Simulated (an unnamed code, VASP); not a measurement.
**AlN: VASP beside the unnamed code**

Wanted: the spread between two codes on one cell, functional and k mesh. The cell is taken from a series of runs on this material, whose earlier steps may have relaxed, scaled, displaced or heated it; both programs get it as it stands.

Main program and level: unnamed code; plane waves, with VASP 6.6.1 beside it; HF with an exact-exchange share of 1.

## 1. Starting point

It takes space group P6_3mc (No. 186, hexagonal). The conventional cell has a = 3.113 Å, b = 3.113 Å, c = 4.981 Å, α = 90.00°, β = 90.00°, γ = 120.00°. Al has 4 N at 1.89 Å nearest. Nearest to N lie 4 Al at 1.89 Å. Farther neighbours and most contacts between anions are not listed.

## 2. The unnamed code: G0W0 gap, HF with an exact-exchange share of 1

The unnamed code runs on its PAW soft_1 files.

Quasiparticle shifts depend on high empty states and on the cores, so they are the hardest test of two PAW sets.

File input.yaml:

```yaml
crystal:
  lattice:
    - [3.113, 0.0, 0.0]
    - [-1.5565, 2.695937082, 0.0]
    - [0.0, 0.0, 4.981]
  atoms:
    - { symbol: Al, position: [0.3333333333, 0.6666666667, 0.0] }
    - { symbol: Al, position: [0.6666666667, 0.3333333333, 0.5] }
    - { symbol: "N", position: [0.3333333333, 0.6666666667, 0.38] }
    - { symbol: "N", position: [0.6666666667, 0.3333333333, 0.88] }
kpoints:
  mp_grid: { grid: [6, 6, 4] }
hamiltonian:
  xc: hf
  pseudopotentials: { kind: paw, paw: { folder: soft_1 } }
scf:
  occupations: { method: fixed }
gw:
  n_empty_bands: 94
  ecut_chi: 100
  qp_bands: [v2, c2]
  qp_kpoints: band_edges
  screening: { model: contour_deformation }
```

On the command line:

```
> dft run input.yaml --threads 3 --pin off --max-ram 92160MiB --backend cuda --events-out ev --progress --plain --runs-dir out --devices 1 --max-vram 13GiB
```

Numbers of over 12 decimals in the logs are rounded to 6 here.

What it wrote:

```text
GPUs: using 1 of 1 available (devices: 1).
Engine: dft, x86_64-unknown-linux-gnu
Pseudopotentials: kind: paw
Pseudopotential: Al, paw, valence charge 3, recommended cutoff 420 eV (normal), soft_1/Al.paw
Pseudopotential: N, paw, valence charge 5, recommended cutoff 420 eV (normal), soft_1/N.paw
Functional definition: HF
  exchange = exact_x
  correlation = 0
davidson cushion auto → on  (no smearing: the cushion is to keep the highest requested band from converging to the state above it; pin scf.eigensolver.cushion to override)
device memory: the entry about to start is reckoned to put 0.5 GiB on a device that reports 39.1 GiB free (of which the cap on the GPU budget leaves the run 13.0 GiB)
GPU FFT provider: cuFFT
GPU libraries: cuBLAS 13.8.2, cuFFT 12.4.0, cuSOLVER 12.3.4
Crystal: 4 atoms, lattice volume = 41.803 Å³
Basis set: ecut = 420 eV, 809 PW (Γ)
Bands: 12, of which v1, the nominal top of the filled ones, is band 8 counted from 1 (7 counted from 0)
Symmetry: 12 space group operations
Space group: P63mc (ITA 186), of the structure as read, at distance tolerance 3.5e-5 Å
k-points: 21 of 144 (time reversal used)
Non-local potential: Al, projectors of the file, l = 0: 2, l = 1: 2, l = 2: 1
Non-local potential: N, projectors of the file, l = 0: 2, l = 1: 2, l = 2: 1
PAW form: soft (Blöchl's): semilocal exchange-correlation on the pseudo side does not see the compensation charge
PAW frozen core: Al, regenerated for the run's functional, and the local potential with it (the file was generated under x = pbe(κ = 0.804, μ = 0.219515), c = pbe(β = 0.066725))
PAW frozen core: N, regenerated for the run's functional, and the local potential with it (the file was generated under x = pbe(κ = 0.804, μ = 0.219515), c = pbe(β = 0.066725))
PAW one-centre angular grid: Al, 110 points (default); XC on 64 Gauss nodes
PAW one-centre angular grid: N, 110 points (default); XC on 64 Gauss nodes
Initial density: superposition of atomic densities (chi_scale 0.1, normalization cell, long waves kept (reshape's long-wave potential 0.00 eV rms))
Initial wavefunctions: pseudopotential atomic-orbital guess
GPU buffer pool allocated for 20736 grid points (all kernels)
GPU transforms: local potential and band sums: pruned to the plane-wave sphere, on 24×24×36
Functional: x = pbe(κ = 0.804, μ = 0.219515), c = none, warm-up for x = 0 pbe(κ = 0.804, μ = 0.219515) + 1 exact, c = none
SCF iter   1: F=—  HF=-1811.086840 eV  |F-HF|=—  |Δ(HF+E_count)|=         —  Δρ=1.53e-1  dr2=1.18e1  ethr=1.00e-1  ⟨swp⟩=4.4  Hψ=982  notcnv=0
preconditioner: auto → none  [insulator: Δε(μ)=5.832 eV  Ē_g=14.524 eV  n_scr=2 (ndim 8)  ℏωp=23.0 eV  f_vac=0.000]
SCF iter   2: F=—  HF=-1808.164283 eV  |F-HF|=—  |Δ(HF+E_count)|=    2.92e0  Δρ=8.35e-2  dr2=1.76e0  ethr=7.36e-2  ⟨swp⟩=3.0  Hψ=723  notcnv=0
iter 3 solved again at ethr=8.58e-4 eV; its pass at ethr=1.10e-2 eV (dr2=1.37e-1 eV) is discarded
SCF iter   3: F=—  HF=-1807.692711 eV  |F-HF|=—  |Δ(HF+E_count)|=   4.72e-1  Δρ=2.57e-2  dr2=1.36e-1  ethr=8.58e-4  ⟨swp⟩=2.3  Hψ=1252  notcnv=0  defer=1
SCF iter   4: F=—  HF=-1807.703397 eV  |F-HF|=—  |Δ(HF+E_count)|=   1.07e-2  Δρ=4.47e-3  dr2=3.69e-3  ethr=8.53e-4  ⟨swp⟩=3.0  Hψ=663  notcnv=0
SCF iter   5: F=-1807.702355 eV  HF=-1807.702452 eV  |F-HF|=9.71e-5  |Δ(HF+E_count)|=   9.45e-4  Δρ=1.22e-3  dr2=2.34e-4  ethr=2.30e-5  ⟨swp⟩=3.3  Hψ=696  notcnv=0
SCF 1 stopped early in 5 iterations: F = -1807.702355 eV  dr2 = 2.34e-4
  greatest PAW one-centre occupation: 0.789 electrons in one spin orbital (limit 2), on the N atom at site 3 (counted from 0), in its partial waves of l = 0
device memory: the entry about to start is reckoned to put 1.2 GiB on a device that reports 39.1 GiB free (of which the cap on the GPU budget leaves the run 13.0 GiB)
GPU FFT provider: cuFFT
GPU libraries: cuBLAS 13.8.2, cuFFT 12.4.0, cuSOLVER 12.3.4
Initial density: handed on by an earlier stage of this run
Initial wavefunctions: those handed on with the density
GPU buffer pool allocated for 20736 grid points (all kernels)
GPU transforms: local potential and band sums: pruned to the plane-wave sphere, on 24×24×36
Functional: x = 0 pbe(κ = 0.804, μ = 0.219515) + 1 exact, c = none
Exchange kernel: α = 1.0000, full range, Wigner–Seitz truncation, v(0) = 11374.9615 eV·Å³, q-mesh 6×6×4, nearest image of the exchange supercell L = 18.68 Å, pair-density grid 20×20×30, without the augmentation charges, whose exchange is taken in its separable form by FFT convolution over the k-point mesh (sized by the pseudopotential files, 20×20×36 at the most), smooth part of the exact exchange by density-matrix convolution in up to 1.39 GiB of GPU memory as planned if the GPU has room (build and FFT work areas not counted)
Frozen-core exchange: fock
SCF iter   1: F=—  HF=-1813.864621 eV  |F-HF|=—  |Δ(HF+E_count)|=         —  Δρ=1.77e-2  dr2=5.96e-2  ethr=1.46e-5  ⟨swp⟩=6.8  Hψ=1400  notcnv=0
[...]
hybrid outer 3: dexx = +7.168e-7 eV, tail = 4.99e-8 eV, Δε = 6.90e-4 eV (about 8.10e-5 eV left of the loop's levels)
device memory: the entry about to start is reckoned to put 0.8 GiB on a device that reports 39.0 GiB free (of which the cap on the GPU budget leaves the run 13.0 GiB)
NSCF: frozen V_eff on 21 k-points
Exchange-term sweep: 0 of 21 (spin, k) points
[...]
Exchange-term sweep: 21 of 21 (spin, k) points
G₀W₀ screening: q 1/21
[... further progress lines ...]
hybrid SCF converged: 3 outer / 16 inner (+5 warm-up), last move |dexx| = 7.17e-7 eV, tail = 4.99e-8 eV
Stability not checked: this state was not tested for a lower state beside it, because the functional holds exact exchange (a hybrid, or Hartree-Fock), whose exchange loop this test does not read (fock_operator; see scf.lower_state_search)
Free energy (F): -1814.059332 eV
Frozen-core exchange: fock
Harris-Foulkes:  -1814.059332 eV  (|F-HF|=4.90e-9)
Internal energy: -1814.059332 eV  (E = F + TS)
E sigma→0 (E₀):  -1814.059332 eV
Fermi energy:    3.053880 eV
--- Per-component energies (eV) ---
  E_band       = -64.224056
  E_kinetic    = 319.034042
  E_local      = -423.218281  (includes V_loc(G=0)·N_el)
  E_nonlocal   = 82.138160
  E_hartree    = 160.396960
  E_xc         = 0.000000
  E_vxc        = 0.000000  (∫ρ·V_xc dr)
  E_exx        = -172.377687  (= α·E_x^exact, valence–valence)
  E_paw        = -1187.956620  (= ΣΔE_a)
  E_vpaw       = -18.216240  (= ΣTr[D̂ρ^β])
  E_aug_tail   = 0.001752  (compensation charges beyond the density's cutoff)
  E_ewald      = -591.663270
  E_core_change = -0.414388  (= ΣΔE_core)
  E_smearing   = -0.000000  (= −TS)
  E_closure    = -0.000000  (closes the sum)
  Σ components = -1814.059332   (vs F -1814.059332, Δ=0.00e0)
--- Band table (eV; the first three rows and the last of 21) ---
  k-point 0: bands = ["-17.7921", "-15.2113", "-4.5645", "1.9424", "1.9424", "2.8330", "2.8330", "3.0539", "16.5810", "19.3617"]
  k-point 1: bands = ["-17.4990", "-15.7126", "-3.5380", "1.6727", "2.0646", "2.0646", "2.6934", "2.6934", "17.6218", "19.5228"]
  k-point 2: bands = ["-16.7015", "-16.7015", "-1.0796", "-1.0796", "2.3704", "2.3704", "2.3704", "2.3704", "19.2002", "19.2002"]
  k-point 20: bands = ["-14.7379", "-14.7379", "-3.0796", "-3.0796", "-1.7520", "-1.7520", "2.0122", "2.0122", "20.0272", "20.0272"]
  guard bands above this table: 2 of the run's 12 bands. The solve was not asked for them (output.publish_guard_bands: true or output.eigenvalues: true publishes all)
--- G₀W₀: contour deformation, 5 samples at zero and on the imaginary axis and 2 off it, 144 q-points, 94 empty bands' worth ---
  eigenvalues of the whole cell's RPA ε∞ on this k-mesh (on a slab, of 1 + 4πα/V) = 2.2663, 2.2663, 2.2989; static W/v taken at q = 0 is 0.439437
  bands read: the sum over 102 bands ends inside a degenerate multiplet in 2 slots, whose members it reads at an even weight; the widest, k=0: bands 102 to 103 (counted from 1) at 1/2 each
  gw.qp_kpoints: band_edges: 14 of 21 stored k-points solved, in 1 pass; an edge of the gap read off the rows below is read off those points alone
    valence top: of the k-points left out ik 4 came nearest to being solved in a further pass, in band 8 (counted from 1, as in the quasiparticle table): it holds the edge there only if its correction is more favourable than any solved in that band by at least 0.402 eV; those differ by 0.143 eV
    conduction bottom: of the k-points left out ik 16 came nearest to being solved in a further pass, in band 9 (counted from 1, as in the quasiparticle table): it holds the edge there only if its correction is more favourable than any solved in that band by at least 1.209 eV; those differ by 0.229 eV
    ik  band        ε_KS         Σx   Σc(E_QP)       V_xc       Z   E_QP_lin       E_QP  E_QP is
     0     7      2.8330   -21.8726     2.2086   -21.8527  0.8887     5.0107     5.0217  root
     0     8      3.0539   -21.9459     2.2025   -21.9315  0.8887     5.2310     5.2419  root
     0     9     16.5810    -8.3487    -2.8553    -8.3735  0.9059    13.7658    13.7505  root
     0    10     19.3617    -7.1541    -3.0219    -7.1714  0.9090    16.3751    16.3572  root
     1     7      2.6934   -21.8648     2.2183   -21.8459  0.8885     4.8815     4.8927  root
     1     8      2.6934   -21.8648     2.2183   -21.8459  0.8885     4.8815     4.8927  root
     1     9     17.6218    -8.4384    -2.8846    -8.4573  0.9038    14.7724    14.7561  root
     1    10     19.5228    -7.3060    -3.0307    -7.3228  0.9074    16.5273    16.5089  root
     2     7      2.3704   -21.8471     2.2399   -21.8292  0.8880     4.5809     4.5925  root
     2     8      2.3704   -21.8471     2.2399   -21.8292  0.8880     4.5809     4.5925  root
     2     9     19.2002    -7.9757    -2.9969    -7.9911  0.9030    16.2373    16.2187  root
     2    10     19.2002    -7.9757    -2.9969    -7.9911  0.9030    16.2373    16.2187  root
     3     7      2.7175   -21.9234     2.2195   -21.9053  0.8885     4.9078     4.9190  root
     3     8      2.8261   -21.9162     2.2151   -21.9026  0.8884     5.0164     5.0276  root
     3     9     17.9994    -8.3575    -2.9005    -8.3723  0.9031    15.1305    15.1137  root
     3    10     20.5825    -6.9468    -3.0806    -6.9588  0.9069    17.5335    17.5139  root
     6     7      1.9705   -21.6107     2.2405   -21.5993  0.8876     4.1875     4.1995  root
     6     8      2.3676   -21.8950     2.2391   -21.8788  0.8880     4.5789     4.5906  root
     6     9     18.6195    -5.9283    -2.9707    -5.9414  0.9095    15.6795    15.6619  root
     6    10     19.1128    -5.2764    -3.0211    -5.2843  0.9080    16.1186    16.0996  root
     7     7      2.0241   -21.7125     2.2506   -21.7000  0.8875     4.2502     4.2622  root
     7     8      2.0772   -21.7898     2.2496   -21.7740  0.8877     4.2991     4.3110  root
     7     9     17.9347    -5.7974    -2.9518    -5.8111  0.9102    15.0136    14.9966  root
     7    10     19.0423    -5.6617    -3.0053    -5.6725  0.9086    16.0663    16.0478  root
[...]
18     7      0.0290   -21.1244     2.3395   -21.1157  0.8844     2.3453     2.3598  root
    18     8      0.0290   -21.1244     2.3395   -21.1157  0.8844     2.3453     2.3598  root
    18     9     17.0296    -4.2637    -2.9413    -4.2765  0.9141    14.1177    14.1011  root
    18    10     21.3068    -6.3974    -3.1011    -6.3997  0.8985    18.2309    18.2080  root
    20     7      2.0122   -21.8867     2.2604   -21.8736  0.8874     4.2473     4.2594  root
    20     8      2.0122   -21.8867     2.2604   -21.8736  0.8874     4.2473     4.2594  root
    20     9     20.0272    -5.5981    -3.0627    -5.6013  0.9034    16.9888    16.9677  root
    20    10     20.0272    -5.5981    -3.0627    -5.6013  0.9034    16.9888    16.9677  root
```

Elapsed: 64 s, on 1 × NVIDIA H100 80GB HBM3 (shared by up to 6 runs) with 3 threads of AMD EPYC 7R13 (Zen 3), shared host; peak memory 1.4 GiB.

Reading the cycles: dr2 is the Hartree energy of the density residual (eV), the measure of convergence; HF is the Harris–Foulkes estimate of the energy, which meets the free energy F at convergence.

(Continued in part 2 of 2.)

[Lines on the potential files, build, host, timing and source positions are cut from VASP's logs without a mark.]

[Logs are printed without paths, hosts, clocks, repeated set-up lines and the standing remarks that a program may print on its own settings, such as how far it seeks lower states.]

[Hosts, paths, dates, database ids (printed as entryN), source tags and the programs' standing remarks are cut or masked in the printed files.]

[VASP runs that did not converge can be left out without a line of their own.]
